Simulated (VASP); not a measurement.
# What spin-orbit coupling changes in Te2Au, part 2 of 4

Aim: run bands, DOS and a relaxation of Te2Au twice, without and with spin-orbit coupling. All runs use PBEsol. Left out of this account: 1 further run (fields: a reference on another mesh). The start is a cell from a database of measured crystal structures.

VASP 6.6.1, plane waves and PAW; the level of theory is named at each step.

Still holding for the runs below: This run has no spin polarisation. Its electron count is odd, so without a moment it is a metal by construction. The k-mesh is coarse for a metal.

So far. Step 2 (Band structure (PBEsol)): There is no gap at this level.

### Step 3. Bands along the symmetry lines (PBEsol + SOC)

This step: PBEsol, spin-orbit coupling; plane waves and PAW (Te, Au) (VASP 6.6.1).

Levels along the symmetry lines show where the bands peak and cross; KPOINTS_OPT computes them in the converged potential. Spin-orbit coupling needs spinors and the noncollinear program, where each band holds one electron.

INCAR reads:

```
SYSTEM = Te2Au
PREC = Accurate
ENCUT = 400
EDIFF = 1E-06
NELM = 100
ISMEAR = -1
SIGMA = 0.05
LREAL = .FALSE.
ALGO = Normal
GGA = PS
LNONCOLLINEAR = .TRUE.
MAGMOM = 0 0 0 0 0 0 0 0 0
NBANDS = 34
GGA_COMPAT = .FALSE.
LASPH = .TRUE.
LSORBIT = .TRUE.
LMAXMIX = 4
LORBIT = 11
LWAVE = .FALSE.
LCHARG = .FALSE.
KPAR = 4
```

POSCAR reads:

```
Te2Au
1.0
    3.5973500000     -2.2073000000      0.0000000000
    3.5973500000      2.2073000000      0.0000000000
   -0.0033627501      0.0000000000      5.0702988849
Te Au
2 1
Direct
    0.6893500000      0.6893500000      0.2883300000
    0.3106500000      0.3106500000      0.7116700000
    0.0000000000      0.0000000000      0.0000000000
```

KPOINTS reads:

```
Automatic mesh
0
Gamma
7 7 5
0 0 0
```

KPOINTS_OPT reads:

```
Line mode
16
Line-mode
Reciprocal
  0.00000000   0.00000000   0.00000000 GAMMA
  0.49995845   0.49995845  -0.91170737 Y

  0.49995845   0.49995845  -0.91170737 Y
  0.08612977   0.08612977  -1.32256054 F

  0.08612977   0.08612977  -1.32256054 F
  0.50000000   0.50000000  -0.50000000 L

  0.50000000   0.50000000  -0.50000000 L
  0.65596520   0.34403480  -0.50000000 I

  0.34403480  -0.34403480   0.50000000 I1
  0.00000000   0.00000000   0.50000000 Z

  0.00000000   0.00000000   0.50000000 Z
  0.91378714   0.91378714   0.49914581 H

  0.91378714   0.91378714   0.49914581 H
  0.91387023   0.91387023   0.32256054 F1

  0.08621286  -0.91378714  -0.49914581 H1
  0.50004155  -0.49995845  -0.08829263 Y1

  0.50004155  -0.49995845  -0.08829263 Y1
  0.50000000  -0.50000000   0.00000000 X

  0.50000000  -0.50000000   0.00000000 X
  0.00000000   0.00000000   0.00000000 GAMMA

  0.00000000   0.00000000   0.00000000 GAMMA
  0.50000000   0.00000000  -0.50000000 N

  0.50000000   0.00000000   0.00000000 M
  0.00000000   0.00000000   0.00000000 GAMMA
```

PAW data sets: Te and Au (PBE family, release 64).

Launch:

```
mpirun -np 4 vasp_ncl
```

The program printed:

```text
[banner, memory and clock lines left out]
running    4 mpi-ranks, on    1 nodes
 distrk:  each k-point on    1 cores,    4 groups
 distr:  one band on    1 cores,    1 groups

 POSCAR found type information on POSCAR TeAu
 POSCAR found :  2 types and       3 ions
 [... a notice as in an earlier step ...]

 LDA part: xc-table for (Slater+PW92), standard interpolation
 POSCAR, INCAR and KPOINTS ok, starting setup
 FFT: planning ... GRIDC
 FFT: planning ... GRID_SOFT
 FFT: planning ... GRID
 WAVECAR not read
 entering main loop
       N       E                     dE             d eps       ncg     rms          rms(c)
DAV:   1     0.999631192698E+02    0.99963E+02   -0.81348E+03  4920   0.934E+02
DAV:   2    -0.673454863758E+01   -0.10670E+03   -0.10064E+03  5844   0.194E+02
DAV:   3    -0.122661024211E+02   -0.55316E+01   -0.54261E+01  5866   0.424E+01
DAV:   4    -0.123549221351E+02   -0.88820E-01   -0.88698E-01  5858   0.602E+00
DAV:   5    -0.123567973242E+02   -0.18752E-02   -0.18749E-02  5876   0.861E-01    0.140E+01
DAV:   6    -0.117795795283E+02    0.57722E+00   -0.35216E+00  5094   0.208E+01    0.110E+01
DAV:   7    -0.117147195821E+02    0.64860E-01   -0.37369E-01  5080   0.651E+00    0.505E+00
DAV:   8    -0.117079620442E+02    0.67575E-02   -0.61550E-02  5204   0.190E+00    0.212E+00
DAV:   9    -0.117039208185E+02    0.40412E-02   -0.12644E-02  5422   0.115E+00    0.753E-01
DAV:  10    -0.117034168971E+02    0.50392E-03   -0.21613E-03  5528   0.420E-01    0.301E-01
DAV:  11    -0.117033678383E+02    0.49059E-04   -0.36657E-04  5308   0.115E-01    0.698E-02
DAV:  12    -0.117033623310E+02    0.55073E-05   -0.44044E-05  5620   0.573E-02    0.415E-02
DAV:  13    -0.117033615022E+02    0.82875E-06   -0.77742E-06  5560   0.223E-02
   1 F= -.11703362E+02 E0= -.11697413E+02  d E =-.118980E-01  mag=    -0.0000    -0.0000    -0.0000
 Start KPOINTS_OPT (optional k-point list driver)
k-point batch [1-72\192]
       N       E                     dE             ncg
DAV:   1     0.112875433386E+05   -0.20240E+05     4904
DAV:   2     0.359320240515E+04   -0.76943E+04     5784
DAV:   3     0.321336065008E+04   -0.37984E+03     5790
DAV:   4     0.320691379292E+04   -0.64469E+01     6058
DAV:   5     0.320680425941E+04   -0.10953E+00     5796
DAV:   6     0.320679998014E+04   -0.42793E-02     6152
DAV:   7     0.320679984828E+04   -0.13186E-03     5602
DAV:   8     0.320679984195E+04   -0.63338E-05     4208
DAV:   9     0.320679984157E+04   -0.38158E-06     3596
[...]
k-point batch [145-192\192]
       N       E                     dE             ncg
DAV:   1     0.207595860185E+05   -0.61208E+04     3272
DAV:   2     0.156007200029E+05   -0.51589E+04     3986
DAV:   3     0.153459218927E+05   -0.25480E+03     3892
DAV:   4     0.153418570035E+05   -0.40649E+01     3900
DAV:   5     0.153417820971E+05   -0.74906E-01     3780
DAV:   6     0.153417790776E+05   -0.30194E-02     3966
DAV:   7     0.153417790116E+05   -0.65995E-04     3736
DAV:   8     0.153417790086E+05   -0.30582E-05     2540
DAV:   9     0.153417790084E+05   -0.21243E-06     2164
```

Wall time 4.4 min (4 MPI ranks of AMD EPYC 7R43, shared host); peak memory 1.9 GiB; 17 min of CPU time.

Parts of OUTCAR (step 3):

```text
The static configuration has the point symmetry C_2h.

 Found     72 irreducible k-points:

   k-points           NKPTS =     72   k-points in BZ     NKDIM =     72   number of bands    NBANDS=     34

   NELECT =      23.0000    total number of electrons

 E-fermi :   7.1861

 k-point     1 :       0.0000    0.0000    0.0000
  band No.  band energies     occupation
    ...
     16       3.9015      1.00000
     17       5.9497      1.00000
     18       5.9497      1.00000
     19       6.1833      1.00000
     20       6.1833      1.00000
     21       7.2378      0.26227
     22       7.2378      0.26227
     23       7.2385      0.25980
     24       7.2385      0.25980
     25       8.1317      0.00000
    ...

 k-point     2 :       0.1429   -0.0000    0.0000
  band No.  band energies     occupation
    ...
     18       4.9260      1.00000
     19       5.5900      1.00000
     20       5.5900      1.00000
     21       6.3099      1.00000
     22       6.3099      1.00000
     23       7.9242      0.00000
     24       7.9242      0.00000
     25       8.6598      0.00000
     26       8.6598      0.00000
     27      10.3302      0.00000
    ...

  Total       -0.5097762     -2.2348758     -0.9414329      0.0000000      0.0000000     -0.4767585
  in kB      -10.1433760    -44.4688974    -18.7323528      0.0000000      0.0000000     -9.4863998
  external PRESSURE =     -24.4482087 kB  Pullay stress =       0.0000000 kB

 POSITION                                       TOTAL-FORCE (eV/Angst)
 -----------------------------------------------------------------------------------
      4.95870      0.00000      1.46192        -0.111358      0.000000      0.025651
      2.23264      0.00000      3.60838         0.111358      0.000000     -0.025651
      0.00000      0.00000      0.00000         0.000000     -0.000000      0.000000
 -----------------------------------------------------------------------------------
    total drift:                               -0.000000      0.000000     -0.000000

  FREE ENERGIE OF THE ION-ELECTRON SYSTEM (eV)
  ---------------------------------------------------
  free  energy   TOTEN  =       -11.7033615022 eV

  energy  without entropy=      -11.6914635261  energy(sigma->0) =      -11.69741251

 Spin-Orbit-Coupling matrix elements
 Ion:    1  E_soc:     -0.2266025
 Ion:    2  E_soc:     -0.2266025
 Ion:    3  E_soc:     -0.5764575

 total charge
# of ion       s       p       d       tot
------------------------------------------
    1        1.419   1.799   0.054   3.272
    2        1.419   1.799   0.054   3.272
    3        0.613   0.385   8.670   9.667
--------------------------------------------------
tot          3.451   3.982   8.777  16.210

 magnetization (x)
# of ion       s       p       d       tot
------------------------------------------
    1        0.000   0.000   0.000   0.000
    2        0.000   0.000   0.000   0.000
    3        0.000   0.000   0.000   0.000
--------------------------------------------------
tot          0.000   0.000   0.000   0.000

 magnetization (y)
# of ion       s       p       d       tot
------------------------------------------
    1       -0.000  -0.000  -0.000  -0.000
    2       -0.000  -0.000  -0.000  -0.000
    3        0.000   0.000   0.000   0.000
--------------------------------------------------
tot          0.000  -0.000   0.000  -0.000

 magnetization (z)
# of ion       s       p       d       tot
------------------------------------------
    1        0.000   0.000   0.000   0.000
    2        0.000   0.000   0.000   0.000
    3        0.000   0.000   0.000   0.000
--------------------------------------------------
tot          0.000   0.000   0.000   0.000

[... 7 parts as in an earlier step ...]

[... 5 further parts left out ...]
```

At this level the cell is under a tension of 2.4 GPa, so at these settings it is away from equilibrium.

This step gave:

| Item | Value |
| --- | --- |
| bands | 34 |
| free energy (TOTEN) | -11.70 eV |
| energy at zero smearing | -11.70 eV |
| Fermi energy | 7.186 eV |
| pressure | -2.445 GPa |

On-site spin-orbit energy by atom:

```
atom  on-site spin-orbit energy (eV)
 Te1                          -0.227
 Te2                          -0.227
 Au3                          -0.576
```

Electronic bands along the path, in eV, zero at the Fermi level; # counts the bands kept:

```
          point    #15    #16    #17    #18    #19    #20    #21    #22
              Γ  -1.00  -1.00   0.05   0.05   0.05   0.05   0.95   0.95
0.47 of the way  -1.29  -1.29  -1.13  -1.13  -0.80  -0.80  -0.14  -0.14
              Y  -3.21  -3.21  -2.45  -2.45   0.06   0.06   1.33   1.33
0.47 of the way  -2.60  -2.60  -1.37  -1.37   0.33   0.33   0.88   0.88
              F  -1.42  -1.42  -0.40  -0.40   0.20   0.20   0.76   0.76
0.47 of the way  -2.75  -2.75  -1.84  -1.84   1.18   1.18   1.73   1.73
              L  -2.11  -2.11  -1.38  -1.38  -1.28  -1.28  -0.28  -0.28
0.47 of the way  -2.91  -2.91  -2.59  -2.59   0.28   0.28   0.83   0.83
              I  -3.35  -3.35  -3.14  -3.14   1.74   1.74   2.19   2.19
     jump to I1  -3.35  -3.35  -3.14  -3.14   1.74   1.74   2.19   2.19
0.47 of the way  -1.99  -1.99  -1.82  -1.82   0.58   0.58   1.50   1.50
              Z  -1.75  -1.75  -1.22  -1.22   0.94   0.94   1.33   1.33
0.47 of the way  -2.02  -2.02  -1.36  -1.36  -1.17  -1.17  -0.32  -0.32
              H  -1.67  -1.67  -0.81  -0.81   0.52   0.52   0.91   0.91
0.47 of the way  -1.59  -1.59  -0.75  -0.75   0.45   0.45   0.86   0.86
             F1  -1.42  -1.42  -0.40  -0.40   0.20   0.20   0.76   0.76
     jump to H1  -1.67  -1.67  -0.81  -0.81   0.52   0.52   0.91   0.91
0.53 of the way  -1.89  -1.89  -1.30  -1.30  -0.56  -0.56  -0.02  -0.02
             Y1  -3.21  -3.21  -2.45  -2.45   0.06   0.06   1.33   1.33
0.47 of the way  -3.31  -3.31  -2.32  -2.32  -0.12  -0.12   1.49   1.49
              X  -3.42  -3.42  -2.25  -2.25  -0.21  -0.21   1.56   1.56
0.47 of the way  -2.27  -2.27  -1.32  -1.32  -0.65  -0.65  -0.37  -0.37
              Γ  -1.00  -1.00   0.05   0.05   0.05   0.05   0.95   0.95
0.47 of the way  -2.50  -2.50  -1.97  -1.97   1.19   1.19   1.86   1.86
              N  -1.93  -1.93  -0.83  -0.83  -0.01  -0.01   0.75   0.75
      jump to M  -3.02  -3.02  -2.39  -2.39  -1.18  -1.18   1.73   1.73
```

Of the projections kept (Te, Au), the largest for each band there; the rest of the weight can lie on other orbitals:

```
point      #15      #16      #17      #18      #19      #20      #21      #22
    Γ  Te 0.57  Te 0.57  Te 0.65  Te 0.65  Te 0.91  Te 0.91  Te 0.94  Te 0.94
    Y  Te 0.60  Te 0.60  Te 0.71  Te 0.71  Te 0.61  Te 0.61  Te 0.73  Te 0.73
    F  Te 0.83  Te 0.83  Te 0.84  Te 0.84  Te 0.64  Te 0.64  Te 0.68  Te 0.68
    L  Te 0.81  Te 0.81  Te 0.50  Te 0.50  Te 0.86  Te 0.86  Au 0.53  Au 0.53
    I  Au 0.84  Au 0.84  Au 0.86  Au 0.86  Te 0.84  Te 0.84  Te 0.79  Te 0.79
   I1  Au 0.84  Au 0.84  Au 0.86  Au 0.86  Te 0.84  Te 0.84  Te 0.79  Te 0.79
```

Force by atom:

```
atom  x (eV/Å)  y (eV/Å)  z (eV/Å)   size
 Te1    -0.111     0.000     0.026  0.114
 Te2     0.111     0.000    -0.026  0.114
 Au3     0.000     0.000     0.000  0.000
```

There is no gap at this level. Without the coupling there was no gap either. The run took 2.8 times the core time, with 34 spinor bands against 24.

### Step 4. Total and projected DOS (PBEsol)

This step: PBEsol; plane waves and PAW (Te, Au) (VASP 6.6.1).

Here the states are counted by energy and projected on the atoms.

INCAR reads:

```
SYSTEM = Te2Au
PREC = Accurate
ENCUT = 400
EDIFF = 1E-06
NELM = 100
ISMEAR = -5
SIGMA = 0.05
LREAL = .FALSE.
ALGO = Normal
GGA = PS
NBANDS = 24
LASPH = .TRUE.
LORBIT = 11
LWAVE = .FALSE.
LCHARG = .FALSE.
KPAR = 4
NEDOS = 2001
```

POSCAR is that of step 3.

KPOINTS is that of step 3.

Launch:

```
mpirun -np 4 vasp_std
```

The program printed:

```text
[... set-up lines as in an earlier step ...]
 entering main loop
       N       E                     dE             d eps       ncg     rms          rms(c)
DAV:   1     0.871827986658E+02    0.87183E+02   -0.78449E+03  3568   0.637E+02
DAV:   2    -0.811640748764E+01   -0.95299E+02   -0.90990E+02  4240   0.149E+02
DAV:   3    -0.117803874191E+02   -0.36640E+01   -0.36418E+01  4392   0.277E+01
DAV:   4    -0.118259724261E+02   -0.45585E-01   -0.45560E-01  4040   0.351E+00
DAV:   5    -0.118270083590E+02   -0.10359E-02   -0.10355E-02  4456   0.491E-01    0.129E+01
DAV:   6    -0.112776519499E+02    0.54936E+00   -0.29639E+00  3792   0.136E+01    0.942E+00
DAV:   7    -0.112094404519E+02    0.68211E-01   -0.23970E-01  3632   0.412E+00    0.444E+00
DAV:   8    -0.112009912356E+02    0.84492E-02   -0.29608E-02  4304   0.790E-01    0.914E-01
DAV:   9    -0.111993778147E+02    0.16134E-02   -0.37472E-03  4000   0.496E-01    0.425E-01
DAV:  10    -0.111992628789E+02    0.11494E-03   -0.45042E-04  4184   0.103E-01    0.109E-01
DAV:  11    -0.111992086228E+02    0.54256E-04   -0.10144E-04  4072   0.768E-02    0.327E-02
DAV:  12    -0.111992067123E+02    0.19105E-05   -0.17008E-05  4248   0.227E-02    0.328E-02
DAV:  13    -0.111992066105E+02    0.10181E-06   -0.50506E-07  2624   0.410E-03
   1 F= -.11199207E+02 E0= -.11199207E+02  d E =0.000000E+00
 -----------------------------------------------------------------------------
|                                                                             |
|           W    W    AA    RRRRR   N    N  II  N    N   GGGG   !!!           |
|           W    W   A  A   R    R  NN   N  II  NN   N  G    G  !!!           |
|           W    W  A    A  R    R  N N  N  II  N N  N  G       !!!           |
|           W WW W  AAAAAA  RRRRR   N  N N  II  N  N N  G  GGG   !            |
|           WW  WW  A    A  R   R   N   NN  II  N   NN  G    G                |
|           W    W  A    A  R    R  N    N  II  N    N   GGGG   !!!           |
|                                                                             |
|     Tetrahedron method does not include variations of the Fermi             |
|     occupations, so forces and stress will be inaccurate. We suggest        |
|     using a different smearing scheme ISMEAR = 1 or 2 for metals in         |
|     relaxations.                                                            |
|                                                                             |
 -----------------------------------------------------------------------------
```

Elapsed: 47 s, on 4 MPI ranks; peak memory 0.78 GiB.

Parts of OUTCAR (step 4):

```text
The static configuration has the point symmetry C_2h.

 Found     72 irreducible k-points:

   NELECT =      23.0000    total number of electrons

 E-fermi :   7.2292

 k-point     1 :       0.0000    0.0000    0.0000
  band No.  band energies     occupation
    ...
      7       2.7894      2.00000
      8       3.6765      2.00000
      9       6.1489      2.00000
     10       6.1889      2.00000
     11       7.1679      2.00000
     12       7.2072      0.09371
     13       7.9980      0.00000
     14       9.8000      0.00000
     15      10.1074      0.00000
     16      11.8747      0.00000
    ...

 k-point     2 :       0.1429   -0.0000    0.0000
  band No.  band energies     occupation
    ...
      7       2.7746      2.00000
      8       3.5657      2.00000
      9       4.9438      2.00000
     10       5.6673      2.00000
     11       6.2220      2.00000
     12       7.9435     -0.01357
     13       8.5912      0.00000
     14      10.3789      0.00000
     15      10.7306      0.00000
     16      11.9322      0.00000
    ...

  Total       -0.4216982     -2.3068595     -1.1052443      0.0000000      0.0000000     -0.5861201
  in kB       -8.3908269    -45.9012077    -21.9918247      0.0000000      0.0000000    -11.6624441
  external PRESSURE =     -25.4279531 kB  Pullay stress =       0.0000000 kB

 POSITION                                       TOTAL-FORCE (eV/Angst)
 -----------------------------------------------------------------------------------
      4.95870      0.00000      1.46192        -0.117747      0.000000      0.049972
      2.23264      0.00000      3.60838         0.117747      0.000000     -0.049972
      0.00000      0.00000      0.00000         0.000000      0.000000      0.000000
 -----------------------------------------------------------------------------------
    total drift:                                0.000000      0.000000      0.000000

  FREE ENERGIE OF THE ION-ELECTRON SYSTEM (eV)
  ---------------------------------------------------
  free  energy   TOTEN  =       -11.1992066105 eV

  energy  without entropy=      -11.1992066105  energy(sigma->0) =      -11.19920661

 total charge
# of ion       s       p       d       tot
------------------------------------------
    1        1.420   1.797   0.054   3.270
    2        1.420   1.797   0.054   3.270
    3        0.612   0.373   8.681   9.665
--------------------------------------------------
tot          3.451   3.967   8.788  16.205

[... 8 parts as in an earlier step ...]

[... 5 further parts left out ...]
```

With tetrahedra the forces and stress of a metal are not exact derivatives of the energy.

Numbers from this step:

* bands: 24
* free energy (TOTEN): -11.20 eV
* Fermi energy: 7.229 eV
* pressure: -2.543 GPa
* DOS at the Fermi level: 1.579 states/eV/cell

The density of states has structure finer than the step of the table below, so its rows give means over 1 eV, whole bins alone (the curve runs from -12.0 to 6.53 eV). Peaks (eV: height): total -5.6: 6.51, -5.2: 6.46, -4.5: 8.55, -4.2: 6.14; Au d -5.6: 3.38, -5.2: 3.73, -4.5: 6.74; Te p -6.0: 0.848, -5.6: 1.02, -2.0: 0.905, 0.7: 1.01; Au s -11.4: 0.0568, -6.1: 0.333, -4.1: 0.314, 3.1: 0.413; Au p -2.3: 0.122, 3.1: 0.0689, 4.3: 0.170, 6.3: 0.270.

States under -12.0 eV and over 6.5 eV are left out. Table of density of states by energy, zero at the Fermi level; means over each step; values in states/eV/cell:

```
energy (eV)   total     Au d    Te p     Au s     Au p     Te s     Te d
        -11    1.86   0.0616  0.0179   0.0257   0.0201     1.21  0.00116
        -10  0.0637  0.00166  6.1e-4   4.9e-4   8.5e-4   0.0440        0
         -9       0        0       0        0        0        0        0
         -8       0        0       0        0        0        0        0
         -7  0.0573   0.0108  0.0125  0.00773   2.0e-4   7.3e-4   1.9e-4
         -6    3.34     1.35   0.612    0.173   0.0203   0.0370   0.0122
         -5    5.00     3.25   0.466   0.0846   0.0239   0.0670   0.0219
         -4    4.08     2.77   0.281    0.165   0.0241   0.0657   0.0147
         -3    2.17    0.544   0.624   0.0349   0.0908   0.0338   0.0132
         -2    2.30    0.341   0.822   0.0304    0.104   0.0523   0.0183
         -1    1.30    0.186   0.479   0.0312   0.0452   0.0412   0.0140
          0    1.56    0.215   0.621   0.0219   0.0495   0.0395   0.0215
          1    1.92    0.248   0.876   0.0242   0.0364   0.0343   0.0227
          2   0.305   0.0283   0.125   0.0257  0.00417  0.00409  0.00829
          3    1.54   0.0580   0.350    0.299   0.0434   0.0451   0.0849
          4    1.39   0.0509   0.221    0.106   0.0781   0.0325    0.118
          5    1.35   0.0441   0.136   0.0192    0.103   0.0240    0.159
          6    1.97   0.0576   0.159   0.0142    0.188   0.0492    0.267
```

Force by atom:

```
atom  x (eV/Å)  y (eV/Å)  z (eV/Å)   size
 Te1    -0.118     0.000     0.050  0.128
 Te2     0.118     0.000    -0.050  0.128
 Au3     0.000     0.000     0.000  0.000
```

Of the states within 0.3 eV of the Fermi level, the largest shares in the PAW spheres are Te p 40 % and Au d 13 %. The rest lies in smaller channels or between the spheres.

(Part 2 of 4 ends here.)

[Lines on the potential files, build, host, timing and source positions are cut from VASP's logs without a mark.]

[Logs are printed without paths, hosts, clocks, repeated set-up lines and the standing remarks that a program may print on its own settings, such as how far it seeks lower states.]

[Hosts, paths, dates, database ids (printed as entryN), source tags and the programs' standing remarks are cut or masked in the printed files.]

[A measured line is paired with the nearest computed mode of its activity, which favours agreement.]

[In band tables of VASP the shares of atoms and orbitals are scaled to a sum of 1 inside the atoms' spheres.]
